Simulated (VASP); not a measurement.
# LiMg (R-3m) in VASP: further runs, part 2 of 2

VASP 6.6.1. The steps go on from the part before.

## (4) Single point, PBEsol

INCAR reads:

```
PREC = Accurate
ENCUT = 520
EDIFF = 1E-7
ISMEAR = 0
SIGMA = 0.15
LREAL = False
LASPH = True
NELM = 60
ALGO = Fast
ISIF = 2
LWAVE = False
LCHARG = False
GGA = PS
NBANDS = 10
```

KPOINTS reads:

```
Automatic mesh
0
Gamma
  16 16 16
```

POSCAR reads:

```
LiMg
1.0
    3.4619882087      0.4162507817      0.4162507817
    0.4162507817      3.4619882087      0.4162507817
    0.4162507817      0.4162507817      3.4619882087
Li Mg
1 1
Direct
    0.0000000000      0.0000000000      0.0000000000
    0.5000000000      0.5000000000      0.5000000000
```

Potentials or basis: VASP PAW PBE potentials, release 64 (Li_sv, Mg).

Run with:

```bash
$ cat potpaw_PBE.64/Li_sv/POTCAR potpaw_PBE.64/Mg/POTCAR > POTCAR
$ mpirun -np 1 vasp_std > vasp.out
```

OUTCAR:

```text
PREC = Accurate
   ENCUT = 520
   EDIFF = 1E-7
   ISMEAR = 0
   LREAL = False
   LASPH = True
   NELM = 60
   ISIF = 2
   GGA = PS

 ion  position               nearest neighbor table
   1  0.000  0.000  0.000-   2 2.78   2 2.78   2 2.78   2 2.78   2 2.78   2 2.78
   2  0.500  0.500  0.500-   1 2.78   1 2.78   1 2.78   1 2.78   1 2.78   1 2.78

  LATTYP: Found a trigonal (rhomboedric) cell.
 ALAT       =     3.5116793395
 COS(alpha) =     0.2477620922

  Lattice vectors:

 A1 = (   3.4619882087,   0.4162507817,   0.4162507817)
 A2 = (   0.4162507817,   3.4619882087,   0.4162507817)
 A3 = (   0.4162507817,   0.4162507817,   3.4619882087)

Analysis of symmetry for initial positions (statically):
=====================================================================
 Subroutine PRICEL returns:
 Original cell was already a primitive cell.

 Routine SETGRP: Setting up the symmetry group for a
 trigonal (rhombohedral) supercell.

 Subroutine GETGRP returns: Found 12 space group operations
 (whereof 12 operations were pure point group operations)
 out of a pool of 12 trial point group operations.

The static configuration has the point symmetry D_3d.

Analysis of symmetry for dynamics (positions and initial velocities):
=====================================================================
 Subroutine PRICEL returns:
 Original cell was already a primitive cell.

 Routine SETGRP: Setting up the symmetry group for a
 trigonal (rhombohedral) supercell.

 Subroutine GETGRP returns: Found 12 space group operations
 (whereof 12 operations were pure point group operations)
 out of a pool of 12 trial point group operations.

The dynamic configuration has the point symmetry D_3d.

 Subroutine INISYM returns: Found 12 space group operations
 (whereof 12 operations are pure point group operations),
 and found     1 'primitive' translations

----------------------------------------------------------------------------------------

                                     Primitive cell

  volume of cell :      39.8379
[... 117 lines left out ...]
   IVDW    =     0    specifies the selected vdW correction
   LEPSILON=     F    determine dielectric tensor
   LRPA    =     F    only Hartree local field effects (RPA)
 non-spin polarized calculation
 RMM-DIIS sequential band-by-band and
 Gauss-broadening in eV      SIGMA  =   0.15
  energy-cutoff  :      520.00
  volume of cell :       39.84
 maximum number of plane-waves:      1091
 NGX is ok and might be reduce to    28
   NGX = 13   NGY = 13   NGZ = 13

 number of electron       4.9999995 magnetization

 Free energy of the ion-electron system (eV)
  ---------------------------------------------------
  ext. energy  EPLUGINS =         0.00000000
  ---------------------------------------------------
  free energy    TOTEN  =        -3.48094998 eV

  energy without entropy =       -3.47442906  energy(sigma->0) =       -3.47768952

 E-fermi :   2.0193     XC(G=0):  -8.1018

 val. band max:        2.0016248629   @ k =  -0.1875   0.3125   0.0625
 cond. band min:       2.0262116247   @ k =   0.3125  -0.0000   0.0000
 fundamental gap:      0.0245867618
 Fermi energy:         2.0192528103

 k-point     1 :       0.0000    0.0000    0.0000
  band No.  band energies     occupation
      1     -43.8560      2.00000
      2      -3.7258      2.00000
      3       6.9007      0.00000
      4       6.9007      0.00000
      5       8.3505      0.00000
      6       8.3505      0.00000
      7       8.5397      0.00000
      8      13.1938      0.00000
      9      14.5473      0.00000
     10      14.9288      0.00000
[... 287 lines left out ...]
 k-point    24 :      -0.0625    0.0625    0.0000
  band No.  band energies     occupation
      1     -43.8558      2.00000
      2      -3.6165      2.00000
      3       6.1335      0.00000
      4       6.2616      0.00000
      5       7.6968      0.00000
      6       8.9957      0.00000
      7      10.2766      0.00000
      8      13.1907      0.00000
      9      13.4081      0.00000
     10      14.1771      0.00000

 [... further k-points ...]

------------------------ aborting loop because EDIFF is reached ----------------------------------------

  FORCE on cell =-STRESS in cart. coord.  units (eV):
  Direction    XX          YY          ZZ          XY          YZ          ZX
  --------------------------------------------------------------------------------------
  -------------------------------------------------------------------------------------
  Total        0.2572016      0.2572016      0.2572016     -0.6826511     -0.6826511     -0.6826511
  in kB       10.3439839     10.3439839     10.3439839    -27.4544579    -27.4544579    -27.4544579
  external PRESSURE =      10.3439839 kB  Pullay stress =       0.0000000 kB

 VOLUME and BASIS-vectors are now :
 -----------------------------------------------------------------------------
  energy-cutoff  :      520.00
  volume of cell :       39.84
      direct lattice vectors                 reciprocal lattice vectors
     3.461988209  0.416250782  0.416250782     0.296503986 -0.031823726 -0.031823726
     0.416250782  3.461988209  0.416250782    -0.031823726  0.296503986 -0.031823726
     0.416250782  0.416250782  3.461988209    -0.031823726 -0.031823726  0.296503986

 POSITION                                       TOTAL-FORCE (eV/Angst)
 -----------------------------------------------------------------------------------
      0.00000      0.00000      0.00000         0.000000     -0.000000     -0.000000
      2.14724      2.14724      2.14724        -0.000000      0.000000      0.000000
 -----------------------------------------------------------------------------------
    total drift:                                0.000000     -0.000000     -0.000000

  FREE ENERGIE OF THE ION-ELECTRON SYSTEM (eV)
  ---------------------------------------------------
  free  energy   TOTEN  =        -3.4809499820 eV

  energy  without entropy=       -3.4744290614  energy(sigma->0) =       -3.47768952
```

OSZICAR:

```text
N       E                     dE             d eps       ncg     rms          rms(c)
DAV:   1     0.255735607868E+01    0.25574E+01   -0.13169E+03  8340   0.373E+02
DAV:   2    -0.327865937507E+01   -0.58360E+01   -0.56868E+01 10746   0.612E+01
DAV:   3    -0.352033786203E+01   -0.24168E+00   -0.24041E+00 11132   0.839E+00
DAV:   4    -0.353046877217E+01   -0.10131E-01   -0.10112E-01 10766   0.156E+00
DAV:   5    -0.353072525329E+01   -0.25648E-03   -0.25647E-03 10806   0.217E-01    0.901E-01
RMM:   6    -0.350123843275E+01    0.29487E-01   -0.38309E-03  9270   0.253E-01    0.562E-01
RMM:   7    -0.348092198056E+01    0.20316E-01   -0.13223E-02 10993   0.479E-01    0.372E-02
RMM:   8    -0.348094163296E+01   -0.19652E-04   -0.56116E-04 12199   0.138E-01    0.937E-03
RMM:   9    -0.348094695661E+01   -0.53237E-05   -0.87733E-05 13047   0.592E-02    0.405E-03
RMM:  10    -0.348094873249E+01   -0.17759E-05   -0.20001E-05 13631   0.251E-02    0.217E-03
RMM:  11    -0.348094927039E+01   -0.53790E-06   -0.66785E-06 14098   0.139E-02    0.363E-04
RMM:  12    -0.348094969604E+01   -0.42566E-06   -0.28729E-06 13941   0.779E-03    0.367E-04
RMM:  13    -0.348094990232E+01   -0.20628E-06   -0.11533E-06 12826   0.478E-03    0.966E-05
RMM:  14    -0.348094998204E+01   -0.79722E-07   -0.47032E-07 11123   0.297E-03
   1 F= -.34809500E+01 E0= -.34776895E+01  d E =-.652092E-02
```

Run time: 2.7 min. Hardware: 1 thread of Intel Xeon 8259CL, shared host; peak memory 0.29 GiB.

What came out:

* Free energy: -3.4809 eV
* Band gap on the k mesh: zero (an odd number of electrons rules out a gap without spin polarisation)

Caveat: the cutoff is under 1.25 times the usual one of these potentials, so pressure, stress and relaxed cells hold a basis-set (Pulay) error; the PAW data sets were made with another functional, which shifts forces and pressure a little.

## (5) Summary

```csv
cell,further INCAR settings,gap on the mesh (eV)
"a = 3.727 Å, angles 109.5°, 2 atoms",ALGO = Fast; EDIFF = 1e-06; NBANDS = 10,none
"a = 3.498 Å, angles 101.4°, 2 atoms",ALGO = Fast; EDIFF = 1e-07; NBANDS = 10,none
"a = 3.512 Å, angles 75.7°, 2 atoms",ALGO = Fast; EDIFF = 1e-07; NBANDS = 10,none
```

Alike in all rows: task single point; level PBEsol; potentials or basis VASP PAW PBE potentials, release 64 (Li_sv, Mg); no spin polarisation; k mesh 16 × 16 × 16; cutoff (eV) 520; smearing gaussian 0.15 eV.

Caveats: the cutoff is under 1.25 times the usual one of these potentials, so pressure, stress and relaxed cells hold a basis-set (Pulay) error; the PAW data sets were made with another functional, which shifts forces and pressure a little; atoms lie so close that the PAW spheres overlap strongly, which falsifies energies and pressures (at least some runs).

Total energies depend on the potentials used, so only differences within one code and one set of settings carry meaning.

The gap in the log of VASP goes by the Fermi energy; the results here count the filled bands.